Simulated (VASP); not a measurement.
# La3Ag (P1) in VASP: further runs, part 2 of 2

VASP 6.6.1.

### 3 Single point, PBEsol

File INCAR:

```
SYSTEM = La3Ag
  ALGO = Normal
  EDIFF = 1E-6
  ENCUT = 520
  GGA = PS
  ISIF = 2
  ISMEAR = -1
  LASPH = .TRUE.
  LCHARG = .FALSE.
  LREAL = .FALSE.
  LWAVE = .FALSE.
  NBANDS = 30
  NELM = 60
  PREC = Accurate
  SIGMA = 0.1
```

File KPOINTS:

```
k-points
0
G
  4 4 4
  0 0 0
```

File POSCAR:

```
La3Ag
1.0
    5.0195000000      0.0000000000      0.0000000000
    0.0000000000      5.0195000000      0.0000000000
    0.0000000000      0.0000000000      5.0195000000
La Ag
3 1
Direct
    0.0121525740      0.4894428591      0.4767717759
    0.4932588676      0.0007085903      0.4955593552
    0.5015640389      0.5055933181     -0.0203654123
    0.0258334786      0.0056772396     -0.0074382705
```

Potentials or basis: VASP PAW PBE potentials, release 64 (La, Ag).

Launch:

```console
> cat potpaw_PBE.64/La/POTCAR potpaw_PBE.64/Ag/POTCAR > POTCAR
> mpirun -np 1 vasp_std > vasp.out
```

OUTCAR:

```text
SYSTEM = La3Ag
   EDIFF = 1E-6
   ENCUT = 520
   GGA = PS
   ISIF = 2
   ISMEAR = -1
   LASPH = .TRUE.
   LREAL = .FALSE.
   NELM = 60
   PREC = Accurate

 ion  position               nearest neighbor table
   1  0.012  0.489  0.477-   4 3.44   2 3.44   3 3.50   3 3.52   2 3.53   4 3.55   4 3.55   3 3.58
                             2 3.58   3 3.60   2 3.66
   2  0.493  0.001  0.496-   4 3.42   1 3.44   4 3.45   3 3.48   3 3.51   1 3.53   1 3.58   3 3.59
                             3 3.62   1 3.66
   3  0.502  0.506  0.980-   4 3.46   4 3.47   2 3.48   1 3.50   2 3.51   1 3.52   1 3.58   2 3.59
                             1 3.60   2 3.62   4 3.64   4 3.64
   4  0.026  0.006  0.993-   2 3.42   1 3.44   2 3.45   3 3.46   3 3.47   1 3.55   1 3.55   3 3.64
                             3 3.64

  LATTYP: Found a simple cubic cell.
 ALAT       =     5.0195000000

  Lattice vectors:

 A1 = (   5.0195000000,   0.0000000000,   0.0000000000)
 A2 = (   0.0000000000,   5.0195000000,   0.0000000000)
 A3 = (   0.0000000000,   0.0000000000,   5.0195000000)

Analysis of symmetry for initial positions (statically):
=====================================================================
 Subroutine PRICEL returns:
 Original cell was already a primitive cell.

 Routine SETGRP: Setting up the symmetry group for a
 simple cubic supercell.

 Subroutine GETGRP returns: Found  1 space group operations
 (whereof  1 operations were pure point group operations)
 out of a pool of 48 trial point group operations.

The static configuration has the point symmetry C_1 .

Analysis of symmetry for dynamics (positions and initial velocities):
=====================================================================
 Subroutine PRICEL returns:
 Original cell was already a primitive cell.

 Routine SETGRP: Setting up the symmetry group for a
 simple cubic supercell.

 Subroutine GETGRP returns: Found  1 space group operations
 (whereof  1 operations were pure point group operations)
 out of a pool of 48 trial point group operations.

The dynamic configuration has the point symmetry C_1 .

 Subroutine INISYM returns: Found  1 space group operations
 (whereof  1 operations are pure point group operations),
 and found     1 'primitive' translations

----------------------------------------------------------------------------------------

                                     Primitive cell

  volume of cell :     126.4682

  direct lattice vectors                    reciprocal lattice vectors
     5.019500000  0.000000000  0.000000000     0.199223030  0.000000000  0.000000000
     0.000000000  5.019500000  0.000000000     0.000000000  0.199223030  0.000000000
     0.000000000  0.000000000  5.019500000     0.000000000  0.000000000  0.199223030

  length of vectors
     5.019500000  5.019500000  5.019500000     0.199223030  0.199223030  0.199223030

  position of ions in fractional coordinates (direct lattice)
     0.012152574  0.489442859  0.476771776
     0.493258868  0.000708590  0.495559355
     0.501564039  0.505593318  0.979634588
     0.025833479  0.005677240  0.992561729

  ion indices of the primitive-cell ions
   primitive index   ion index
                 1           1
                 2           2
                 3           3
                 4           4

----------------------------------------------------------------------------------------

 KPOINTS: k-points

Automatic generation of k-mesh.
 Grid dimensions read from file:
 generate k-points for:    4    4    4

 Generating k-lattice:

  Cartesian coordinates                     Fractional coordinates (reciprocal lattice)
     0.049805758  0.000000000  0.000000000     0.250000000  0.000000000  0.000000000
     0.000000000  0.049805758  0.000000000     0.000000000  0.250000000  0.000000000
     0.000000000  0.000000000  0.049805758     0.000000000  0.000000000  0.250000000

  Length of vectors
     0.049805758  0.049805758  0.049805758

  Shift w.r.t. Gamma in fractional coordinates (k-lattice)
     0.000000000  0.000000000  0.000000000

 Subroutine IBZKPT returns following result:
 ===========================================

 Found     36 irreducible k-points:

 Following reciprocal coordinates:
            Coordinates               Weight
  0.000000  0.000000  0.000000      1.000000
  0.250000  0.000000  0.000000      2.000000
  0.000000  0.250000  0.000000      2.000000
  0.000000  0.000000  0.250000      2.000000
  0.500000  0.000000  0.000000      1.000000
  0.000000  0.500000  0.000000      1.000000
[... 16 lines left out ...]
  0.250000  0.250000  0.250000      2.000000
 -0.250000  0.250000  0.250000      2.000000
 [... further k-points ...]
   k-points           NKPTS =     36   k-points in BZ     NKDIM =     36   number of bands    NBANDS=     30
   number of dos      NEDOS =    301   number of ions     NIONS =      4
   total plane-waves  NPLWV =  64000
   dimension x,y,z NGX =    40 NGY =   40 NGZ =   40
   dimension x,y,z NGXF=    80 NGYF=   80 NGZF=   80
   ions per type =               3   1
   NGX,Y,Z   is equivalent  to a cutoff of  13.25, 13.25, 13.25 a.u.
   NGXF,Y,Z  is equivalent  to a cutoff of  26.50, 26.50, 26.50 a.u.
 SYSTEM =  La3Ag
   PREC   = accura    normal or accurate (medium, high low for compatibility)
   ISTART =      0    job   : 0-new  1-cont  2-samecut
   ICHARG =      2    charge: 1-file 2-atom 10-const
   ISPIN  =      1    spin polarized calculation?
   LNONCOLLINEAR =      F non collinear calculations
   LSORBIT =      F    spin-orbit coupling
   LASPH  =      T    aspherical Exc in radial PAW
   ENCUT  =  520.0 eV  38.22 Ry    6.18 a.u.   9.33  9.33  9.33*2*pi/ulx,y,z
   NELM   =     60;   NELMIN=  2; NELMDL= -5     # of ELM steps
   EDIFF  = 0.1E-05   stopping-criterion for ELM
   LREAL  =      F    real-space projection
   EDIFFG = 0.1E-04   stopping-criterion for IOM
   NSW    =      0    number of steps for IOM
   IBRION =     -1    ionic relax: 0-MD 1-quasi-New 2-CG
   NFREE  =      0    steps in history (QN), initial steepest desc. (CG)
   ISIF   =      2    stress and relaxation
   ISYM   =      2    0-nonsym 1-usesym 2-fastsym
   POTIM  = 0.5000    time-step for ionic-motion
   TEBEG  =    0.0;   TEEND  =   0.0 temperature during run
   PSTRESS=    0.0 pullay stress
   NELECT =      44.0000    total number of electrons
   NUPDOWN=      -1.0000    fix difference up-down
   EMIN   =  10.00;   EMAX   =-10.00  energy-range for DOS
   EFERMI =   0.00;   METHOD = LEGACY
   ISMEAR =    -1;   SIGMA  =   0.10  broadening in eV -4-tet -1-fermi 0-gaus
   EFERMI_NEDOS =   21; number of points for ismear=-14 and -15
   IALGO  =     38    algorithm
   IMIX   =      4    mixing-type and parameters
     AMIX     =   0.40;   BMIX     =  1.00
     AMIX_MAG =   1.60;   BMIX_MAG =  1.00
  volume/ion in A,a.u.               =      31.62       213.36
  Fermi-wavevector in a.u.,A,eV,Ry     =   1.151415  2.175859 18.038016  1.325757
  Thomas-Fermi vector in A             =   2.288073
   LORBIT       =      0    0 simple, 1 ext, 2 COOP (PROOUT), +10 PAW based schemes
   GGA     = PS    functional components
   LHFCALC =     F    Hartree Fock is set to
   AEXX    =    0.0000 exact exchange contribution
   IVDW    =     0    specifies the selected vdW correction
   LEPSILON=     F    determine dielectric tensor
   LRPA    =     F    only Hartree local field effects (RPA)
 non-spin polarized calculation
  energy-cutoff  :      520.00
  volume of cell :      126.47
 maximum number of plane-waves:      3448
 NGX is ok and might be reduce to    40
   NGX = 19   NGY = 19   NGZ = 19

 number of electron      44.0000000 magnetization

 Free energy of the ion-electron system (eV)
  ---------------------------------------------------
  ext. energy  EPLUGINS =         0.00000000
  ---------------------------------------------------
  free energy    TOTEN  =       -19.38724178 eV

  energy without entropy =      -19.21539191  energy(sigma->0) =      -19.30131684

 E-fermi :   7.8154     XC(G=0): -10.1127

 val. band max:        7.8109798340   @ k =   0.0000   0.0000   0.5000
 cond. band min:       7.8467643081   @ k =   0.0000   0.5000   0.5000
 fundamental gap:      0.0357844741
 Fermi energy:         7.8153662415

 k-point     1 :       0.0000    0.0000    0.0000
  band No.  band energies     occupation
      1     -25.0319      2.00000
      2     -24.6731      2.00000
      3     -24.6695      2.00000
      4      -9.2982      2.00000
      5      -9.2814      2.00000
      6      -9.2770      2.00000
[... 781 lines left out ...]
     29       9.5509      0.00000
     30       9.5790      0.00000

 [... further k-points ...]
[... 5 lines left out ...]
  --------------------------------------------------------------------------------------
  -------------------------------------------------------------------------------------
  Total       -2.0904740     -2.0376481     -2.0065887     -0.0216639      0.0099655     -0.0229311
  in kB      -26.4834144    -25.8141832    -25.4207037     -0.2744521      0.1262486     -0.2905047
  external PRESSURE =     -25.9061004 kB  Pullay stress =       0.0000000 kB

 VOLUME and BASIS-vectors are now :
 -----------------------------------------------------------------------------
  energy-cutoff  :      520.00
  volume of cell :      126.47
      direct lattice vectors                 reciprocal lattice vectors
     5.019500000  0.000000000  0.000000000     0.199223030  0.000000000  0.000000000
     0.000000000  5.019500000  0.000000000     0.000000000  0.199223030  0.000000000
     0.000000000  0.000000000  5.019500000     0.000000000  0.000000000  0.199223030

 POSITION                                       TOTAL-FORCE (eV/Angst)
 -----------------------------------------------------------------------------------
      0.06100      2.45676      2.39316        -0.193514      0.007978     -0.070446
      2.47591      0.00356      2.48746         0.145616     -0.039816     -0.004206
      2.51760      2.53783      4.91728         0.173377      0.069191      0.113338
      0.12967      0.02850      4.98216        -0.125479     -0.037354     -0.038686
 -----------------------------------------------------------------------------------
    total drift:                                0.000156      0.000071      0.000085

  FREE ENERGIE OF THE ION-ELECTRON SYSTEM (eV)
  ---------------------------------------------------
  free  energy   TOTEN  =       -19.3872417796 eV

  energy  without entropy=      -19.2153919053  energy(sigma->0) =      -19.30131684
```

stdout:

```text
POSCAR found type information on POSCAR LaAg
 POSCAR found :  2 types and       4 ions
 scaLAPACK will be used
 -----------------------------------------------------------------------------
|                                                                             |
|                                                                             |
|     You enforced a specific xc type in the INCAR file but a different       |
|     I HOPE YOU KNOW WHAT YOU ARE DOING!                                     |
|                                                                             |
 -----------------------------------------------------------------------------

 LDA part: xc-table for (Slater+PW92), standard interpolation
 POSCAR, INCAR and KPOINTS ok, starting setup
 FFT: planning ... GRIDC
 FFT: planning ... GRID_SOFT
 FFT: planning ... GRID
 WAVECAR not read
 entering main loop
```

Wall time 3.5 min (1 thread of Intel Xeon Platinum 8259CL at 2.50GHz (Skylake/Cascade Lake), shared host); peak memory 0.33 GiB.

What came out:

```yaml
Free_energy: -19.3872 eV
Pressure: -2.6 GPa
Largest_force: 0.218 eV/Å
Band_gap_on_the_k_mesh: zero (bands 22 and 23 overlap by 1.50 eV)
```

Forces on the atoms (eV/Å):
```
La  -0.194  0.008 -0.070
La   0.146 -0.040 -0.004
La   0.173  0.069  0.113
Ag  -0.125 -0.037 -0.039
```

Stress tensor (GPa, compression positive):
```
-2.65 -0.03 -0.03
-0.03 -2.58  0.01
-0.03  0.01 -2.54
```

Caveat: the PAW data sets were made with another functional, which shifts forces and pressure a little; spin-orbit coupling is left out, which moves the levels of the heavy elements.

### 4 Single point, PBEsol

File INCAR:

```
ALGO     = Normal         # electronic algorithm
EDIFF    = 1E-7           # SCF threshold, eV
ENCUT    = 520            # plane-wave cutoff, eV
GGA      = PS             # functional
ISIF     = 2              # what is computed and relaxed
ISMEAR   = -1             # smearing method
LASPH    = True           # aspherical terms in the spheres
LCHARG   = False          # write CHGCAR
LREAL    = False          # projectors in reciprocal space
LWAVE    = False          # write WAVECAR
NBANDS   = 30             # bands
NELM     = 80             # most SCF steps
PREC     = Accurate       # precision mode
SIGMA    = 0.1            # smearing width, eV
```

File KPOINTS:

```
k-points
0
Gamma
  4 4 4
```

File POSCAR:

```
La3Ag
1.0
    5.0195000000      0.0000000000      0.0000000000
    0.0000000000      5.0195000000      0.0000000000
    0.0000000000      0.0000000000      5.0195000000
La Ag
3 1
Direct
    0.0013679841      0.4903477630      0.4732976089
    0.5008752379     -0.0016594935      0.4939733793
    0.5098921195      0.5085553723     -0.0140703820
    0.0206712144      0.0041777959     -0.0086735085
```

Launch:

```console
> cat potpaw_PBE.64/La/POTCAR potpaw_PBE.64/Ag/POTCAR > POTCAR
> mpirun -np 1 vasp_std > vasp.out
```

It took 3.4 min on 1 thread of Intel Xeon Platinum 8259CL at 2.50GHz (Skylake/Cascade Lake), shared host; peak memory 0.33 GiB.

It converged, with:

| Property | Result |
| --- | --- |
| Free energy | -19.4025 eV |
| Pressure | -2.7 GPa |
| Largest force | 0.092 eV/Å |
| Band gap on the k mesh | zero (bands 22 and 23 overlap by 1.50 eV) |

Forces in eV/Å, atoms in the order of the input:
```
La   0.082 -0.031 -0.007
La  -0.017  0.022  0.069
La   0.016  0.035 -0.027
Ag  -0.080 -0.026 -0.036
```

Levels at points of the mesh, in eV from the Fermi level:
```csv
k point,band 18,band 19,band 20,band 21,band 22,band 23,band 24,band 25,band 26,band 27
"(0.00, 0.00, 0.00)",-4.14,-2.65,-0.60,-0.59,-0.59,-0.25,-0.25,1.51,1.58,1.59
"(0.50, 0.00, 0.00)",-2.45,-1.88,-1.21,-0.58,-0.06,-0.02,1.09,1.17,1.30,1.34
"(0.00, 0.50, 0.00)",-2.45,-1.89,-1.21,-0.57,-0.03,-0.02,1.07,1.17,1.31,1.32
"(0.00, 0.00, 0.50)",-2.45,-1.88,-1.21,-0.57,-0.02,-0.01,1.07,1.16,1.31,1.33
"(0.50, 0.50, 0.00)",-2.20,-0.65,-0.63,-0.63,0.06,0.09,0.33,0.73,1.16,1.18
"(0.00, 0.50, 0.50)",-2.19,-0.67,-0.64,-0.63,0.03,0.09,0.36,0.72,1.16,1.20
"(0.50, 0.00, 0.50)",-2.20,-0.66,-0.64,-0.63,0.05,0.10,0.35,0.72,1.16,1.18
"(0.50, 0.50, 0.50)",-3.41,-0.85,-0.84,-0.84,1.22,1.29,1.30,1.31,1.40,1.42
```

Caveat: the PAW data sets were made with another functional, which shifts forces and pressure a little; spin-orbit coupling is left out, which moves the levels of the heavy elements.

### 5 Summary

| cell | gap on the mesh (eV) | pressure (GPa) | largest force (eV/Å) |
| --- | --- | --- | --- |
| as given, atomic positions A | none | -2.5 | 0.36 |
| as given, atomic positions B | none | -2.6 | 0.22 |
| as given, atomic positions C | none | -2.7 | 0.09 |

Alike in all rows: task single point; level PBEsol; potentials or basis VASP PAW PBE potentials, release 64 (La, Ag); no spin polarisation; k mesh 4 × 4 × 4; cutoff (eV) 520; smearing fermi-dirac 0.1 eV.

Caveats: the PAW data sets were made with another functional, which shifts forces and pressure a little; spin-orbit coupling is left out, which moves the levels of the heavy elements.

Absolute energies hang on the potentials; compare differences alone.

The gap in the log of VASP goes by the Fermi energy; the results here count the filled bands.